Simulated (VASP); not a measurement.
# LaCo5 (P6/mmm) in VASP: elastic constants with LDA

Aim: the elastic constants of LaCo5 with LDA.

Everything below comes from runs of VASP 6.6.1. Logs are shortened: lines on timing, memory, paths and dates and some standing lists are left out, and cuts for length are marked.

### 1 The cell of the first run

The structure is hexagonal, space group P6/mmm (No. 191). Conventional cell: a = 4.852 Å, b = 4.852 Å, c = 3.877 Å, α = 90.00°, β = 90.00°, γ = 120.00°. Within 3.7 Å of La (site symmetry 6/mmm) lie 18 Co at 2.80 to 3.11 Å. Within 3.2 Å of Co (site symmetry -6m2) lie 9 Co at 2.39 to 2.80 Å and 3 La at 2.80 Å. Within 3.2 Å of Co (site symmetry mmm) lie 8 Co at 2.39 to 2.43 Å and 4 La at 3.11 Å.

### 2 Elastic constants, LDA, collinear spin, ferromagnetic start

The input, INCAR:

```
ALGO = Fast
EDIFF = 1E-8
ENCUT = 600
GGA = CA
IBRION = 6
ISIF = 3
ISMEAR = 1
ISPIN = 2
KPAR = 4
LASPH = True
LCHARG = False
LMAXMIX = 6
LORBIT = 11
LREAL = False
LWAVE = False
MAGMOM = 0 1.37 1.37 1.28 1.28 1.28
NBANDS = 41
NELM = 150
NFREE = 2
NSW = 1
POTIM = 0.015
PREC = Accurate
SIGMA = 0.25
```

The input, KPOINTS:

```
k-points
0
Gamma
  4 4 4
```

The input, POSCAR:

```
LaCo5
1.0
    4.8517311392      0.0000000000      0.0000000000
   -2.4258655696      4.2017224188      0.0000000000
    0.0000000000      0.0000000000      3.8765208339
La Co
1 5
Direct
    0.0000000000      0.0000000000      0.0000000000
    0.3333333333      0.6666666667      0.0000000000
    0.6666666667      0.3333333333      0.0000000000
    0.5000000000      0.0000000000      0.5000000000
    0.5000000000      0.5000000000      0.5000000000
    0.0000000000      0.5000000000      0.5000000000
```

Potentials or basis: VASP PAW LDA potentials, release 64 (La, Co).

Started as:

```console
> cat potpaw_LDA.64/La/POTCAR potpaw_LDA.64/Co/POTCAR > POTCAR
> mpirun -np 4 vasp_std > vasp.out
```

OUTCAR:

```text
EDIFF = 1E-8
   ENCUT = 600
   GGA = CA
   IBRION = 6
   ISIF = 3
   ISMEAR = 1
   ISPIN = 2
   LASPH = True
   LORBIT = 11
   LREAL = False
   NELM = 150
   NFREE = 2
   NSW = 1
   POTIM = 0.015
   PREC = Accurate

 ion  position               nearest neighbor table
   1  0.000  0.000  0.000-   2 2.80   3 2.80   2 2.80   3 2.80   3 2.80   2 2.80   5 3.11   6 3.11
                             5 3.11   6 3.11   6 3.11   6 3.11   5 3.11   5 3.11   4 3.11   4 3.11
   2  0.333  0.667  0.000-   4 2.39   4 2.39   6 2.39   6 2.39   5 2.39   5 2.39   3 2.80   1 2.80
                             3 2.80   1 2.80   1 2.80   3 2.80
   3  0.667  0.333  0.000-   4 2.39   4 2.39   6 2.39   6 2.39   5 2.39   5 2.39   2 2.80   1 2.80
                             2 2.80   1 2.80   1 2.80   2 2.80
   4  0.500  0.000  0.500-   2 2.39   3 2.39   2 2.39   3 2.39   5 2.43   6 2.43   5 2.43   6 2.43
                             1 3.11   1 3.11   1 3.11   1 3.11
   5  0.500  0.500  0.500-   2 2.39   3 2.39   2 2.39   3 2.39   4 2.43   4 2.43   6 2.43   6 2.43
                             1 3.11   1 3.11   1 3.11   1 3.11
   6  0.000  0.500  0.500-   2 2.39   3 2.39   2 2.39   3 2.39   4 2.43   4 2.43   5 2.43   5 2.43
                             1 3.11   1 3.11   1 3.11   1 3.11

  LATTYP: Found a hexagonal cell.
 ALAT       =     4.8517311392
 C/A-ratio  =     0.7989974553

  Lattice vectors:

 A1 = (   4.8517311392,   0.0000000000,   0.0000000000)
 A2 = (  -2.4258655696,   4.2017224188,   0.0000000000)
 A3 = (   0.0000000000,   0.0000000000,   3.8765208339)

Analysis of symmetry for initial positions (statically):
=====================================================================
 Subroutine PRICEL returns:
 Original cell was already a primitive cell.

 Routine SETGRP: Setting up the symmetry group for a
 hexagonal supercell.

 Subroutine GETGRP returns: Found 24 space group operations
 (whereof 24 operations were pure point group operations)
 out of a pool of 24 trial point group operations.

The static configuration has the point symmetry D_6h.

Analysis of symmetry for dynamics (positions and initial velocities):
=====================================================================
 Subroutine PRICEL returns:
 Original cell was already a primitive cell.

 Routine SETGRP: Setting up the symmetry group for a
 hexagonal supercell.

 Subroutine GETGRP returns: Found 24 space group operations
 (whereof 24 operations were pure point group operations)
 out of a pool of 24 trial point group operations.

The dynamic configuration has the point symmetry D_6h.

Analysis of structural, dynamic, and magnetic symmetry:
=====================================================================
 Subroutine PRICEL returns:
 Original cell was already a primitive cell.

 Routine SETGRP: Setting up the symmetry group for a
 hexagonal supercell.

 Subroutine GETGRP returns: Found 24 space group operations
 (whereof 24 operations were pure point group operations)
 out of a pool of 24 trial point group operations.

The overall configuration has the point symmetry D_6h.

 Subroutine INISYM returns: Found 24 space group operations
 (whereof 24 operations are pure point group operations),
 and found     1 'primitive' translations

----------------------------------------------------------------------------------------

                                     Primitive cell

  volume of cell :      79.0253

  direct lattice vectors                    reciprocal lattice vectors
     4.851731139  0.000000000  0.000000000     0.206111998  0.118998818  0.000000000
    -2.425865570  4.201722419  0.000000000     0.000000000  0.237997635  0.000000000
     0.000000000  0.000000000  3.876520834     0.000000000  0.000000000  0.257963272

  length of vectors
[... 341 lines left out ...]

 val. band max:       10.4179428482   @ k =   0.2500   0.0000   0.0000
 cond. band min:      10.4438306969   @ k =   0.5000   0.0000   0.5000
 fundamental gap:      0.0258878487
 Fermi energy:        10.4356626226

 spin component 1

 k-point     1 :       0.0000    0.0000    0.0000
  band No.  band energies     occupation
      1     -20.6550      1.00000
      2      -4.8280      1.00000
      3      -4.8279      1.00000
      4      -4.2725      1.00000
      5       2.8356      1.00000
      6       5.6880      1.00000
[... 892 lines left out ...]
     39      14.0446     -0.00000
     40      14.1886     -0.00000
 Fermi energy:        10.4356626226

 spin component 2

 k-point     1 :       0.0000    0.0000    0.0000
  band No.  band energies     occupation
      1     -20.7079      1.00000
      2      -4.8799      1.00000
      3      -4.8798      1.00000
      4      -4.3408      1.00000
      5       2.9992      1.00000
      6       6.3751      1.00000
[... 892 lines left out ...]
     39      14.0911     -0.00000
     40      14.1894     -0.00000
 [bands above 40 left out]

------------------------ aborting loop because EDIFF is reached ----------------------------------------

  FORCE on cell =-STRESS in cart. coord.  units (eV):
  Direction    XX          YY          ZZ          XY          YZ          ZX
  --------------------------------------------------------------------------------------
  -------------------------------------------------------------------------------------
  Total       -0.5609557     -0.5582210     -0.7795425      0.0000000      0.0000000      0.0000000
  in kB      -11.3729455    -11.3175021    -15.8046240      0.0000000      0.0000000      0.0000000
  external PRESSURE =     -12.8316905 kB  Pullay stress =       0.0000000 kB
[... 21 lines left out ...]
  FREE ENERGIE OF THE ION-ELECTRON SYSTEM (eV)
  ---------------------------------------------------
  free  energy   TOTEN  =       -46.1918528109 eV

  energy  without entropy=      -46.1760801621  energy(sigma->0) =      -46.18659526

 INTERNAL STRAIN TENSORS FROM STRAINED CELLS
 ============================================

 INTERNAL STRAIN TENSOR FOR ION    1 for displacements in x,y,z  (eV/Angst):
          X           Y           Z          XY          YZ          ZX
  --------------------------------------------------------------------------------
  x     0.00000    -0.00000     0.00000    -0.00000     0.00000    -0.00000
  y     0.00000     0.00000    -0.00000    -0.00000    -0.00000    -0.00000
  z     0.00000     0.00000     0.00000     0.00000     0.00000     0.00000

 INTERNAL STRAIN TENSORS FROM DISPLACED ATOMS
 ============================================

 INTERNAL STRAIN TENSOR FOR ION    1 for displacements in x,y,z  (eV/Angst):
          X           Y           Z          XY          YZ          ZX
  --------------------------------------------------------------------------------
  x     0.00000     0.00000     0.00000     0.00000     0.00000     0.00000
  y     0.00000     0.00000     0.00000     0.00000     0.00000     0.00000
  z     0.00000     0.00000     0.00000     0.00000     0.00000     0.00000

 INTERNAL STRAIN TENSOR FOR ION    6 for displacements in x,y,z  (eV/Angst):
          X           Y           Z          XY          YZ          ZX
  --------------------------------------------------------------------------------
  x     0.00000     0.00000     0.00000     0.00000     0.00000     0.00000
  y     0.00000     0.00000     0.00000     0.00000     0.00000     0.00000
  z     0.00000     0.00000     0.00000     0.00000     0.00000     0.00000

 Eigenvectors and eigenvalues of the dynamical matrix
 ----------------------------------------------------

   1 f  =    8.020596 THz    50.394888 2PiTHz  267.538268 cm-1    33.170503 meV
             X         Y         Z           dx          dy          dz
      0.000000  0.000000  0.000000     0.000000    0.000000   -0.000000
     -0.000000  2.801148  0.000000     0.000000   -0.000000    0.000000
      2.425866  1.400574  0.000000     0.000000   -0.000000    0.000000
      2.425866  0.000000  1.938260    -0.000000   -0.577350   -0.000000
      1.212933  2.100861  1.938260    -0.500000    0.288675    0.000000
     -1.212933  2.100861  1.938260     0.500000    0.288675   -0.000000
[... 145 lines left out ...]
  18 f/i=    0.011167 THz     0.070165 2PiTHz    0.372496 cm-1     0.046184 meV
             X         Y         Z           dx          dy          dz
      0.000000  0.000000  0.000000     0.558755    0.079837    0.000000
     -0.000000  2.801148  0.000000     0.364329    0.052057    0.000000
      2.425866  1.400574  0.000000     0.364329    0.052057    0.000000
      2.425866  0.000000  1.938260     0.366278    0.052314    0.000000
      1.212933  2.100861  1.938260     0.366175    0.052395    0.000000
     -1.212933  2.100861  1.938260     0.366156    0.052265    0.000000

--------------------------------------------------------------------------------------------------------

 ELASTIC MODULI CONTR FROM IONIC RELAXATION (kBar)
 Direction    XX          YY          ZZ          XY          YZ          ZX
 --------------------------------------------------------------------------------
 XX        -676.8214    676.8214      0.0000      0.0000      0.0000      0.0000
 YY         676.8214   -676.8214      0.0000     -0.0000     -0.0000      0.0000
 ZZ           0.0000      0.0000      0.0000      0.0000      0.0000      0.0000
 XY           0.0000     -0.0000      0.0000   -676.8214     -0.0000      0.0000
 YZ           0.0000     -0.0000      0.0000     -0.0000     -0.0000      0.0000
 ZX           0.0000      0.0000      0.0000      0.0000      0.0000      0.0000
 --------------------------------------------------------------------------------

 TOTAL ELASTIC MODULI (kBar)
 Direction    XX          YY          ZZ          XY          YZ          ZX
 --------------------------------------------------------------------------------
 XX        1356.2261   1840.7599   1218.8404      0.0000     -0.0000     -0.0000
 YY        1840.7599   1356.2261   1218.8404     -0.0000      0.0000      0.0000
 ZZ        1218.8404   1218.8404   2491.7998      0.0000     -0.0000      0.0000
 XY           0.0000     -0.0000      0.0000   -242.2669     -0.0000     -0.0000
 YZ          -0.0000      0.0000     -0.0000      0.0000    522.0157      0.0000
 ZX           0.0000      0.0000      0.0000      0.0000      0.0000    522.0156
 --------------------------------------------------------------------------------

 total charge

# of ion       s       p       d       f       tot
--------------------------------------------------
    1        2.075   5.596   0.957   0.240   8.868
    2        0.534   0.480   7.374   0.000   8.388
    3        0.534   0.480   7.374   0.000   8.388
    4        0.544   0.496   7.336   0.000   8.376
    5        0.544   0.496   7.336   0.000   8.376
    6        0.544   0.496   7.336   0.000   8.376
--------------------------------------------------
tot          4.776   8.044  37.712   0.240  50.772

 magnetization (x)

# of ion       s       p       d       f       tot
--------------------------------------------------
    1       -0.009  -0.005  -0.089  -0.014  -0.117
    2        0.007  -0.015   1.166   0.000   1.158
    3        0.007  -0.015   1.166   0.000   1.158
    4       -0.004  -0.018   1.053   0.000   1.032
    5       -0.004  -0.018   1.053   0.000   1.032
    6       -0.004  -0.018   1.053   0.000   1.032
--------------------------------------------------
tot         -0.007  -0.087   5.404  -0.014   5.295
```

Run time: 25 min. Hardware: 4 MPI ranks of Intel Xeon 6975P-C (Granite Rapids), shared host; peak memory 0.48 GiB.

What came out:

| Item | Value |
| --- | --- |
| Net moment | 5.22 μB per cell |
| Site moments | La -0.12; Co +1.16, +1.03 (each value once) μB |
| Valence electrons inside the program's atomic spheres | La 8.87; Co 8.39, 8.38 (each value once) |
| Voigt bulk modulus | 152 GPa |
| Highest phonon frequency at Γ | 268 cm⁻¹ |

Phonon frequencies in cm⁻¹ (negative: imaginary):
```tsv
q point	frequencies
(0.000, 0.000, 0.000)	0 0 0 54 54 80 94 94 136 136 142 196 196 197 197 197 263 268
```

Elastic tensor in Voigt notation (GPa, in the Cartesian axes of the cell as first typed):
```
134 183 121   0   0   0
183 134 121   0   0   0
121 121 248   0   0   0
  0   0   0  52   0   0
  0   0   0   0  52   0
  0   0   0   0   0 -24
```

Clamped-ion elastic tensor (GPa):
```
202 115 121   0   0   0
115 202 121   0   0   0
121 121 248   0   0   0
  0   0   0  52   0   0
  0   0   0   0  52   0
  0   0   0   0   0  43
```

On the elastic constants: the cell is under a tension of 1.2 GPa (a pressure of −1.2 GPa), the mean of the first three numbers on OUTCAR's first "in kB" line. That line isn't among those quoted here. By the convention of its IBRION = 6 tables, VASP leaves the pressure out of the nine constants of the upper-left block (C11, C12, …, C33). The slopes of stress against strain, which give the moduli and decide stability, include it. So 1.2 GPa was taken from those nine, and the others, such as C44, are unchanged. That makes C11 134 GPa in place of 136, and the Voigt bulk modulus 152 GPa in place of 153. The table in the OUTCAR excerpt is as VASP printed it.

Caveat: the k points lie up to 0.41 Å⁻¹ apart; the cell is under stress, which shifts elastic constants; the elastic tensor has a negative eigenvalue, so either the cell is unstable as it stands or the mesh is too thin; spin-orbit coupling is left out, which moves the levels of the heavy elements.
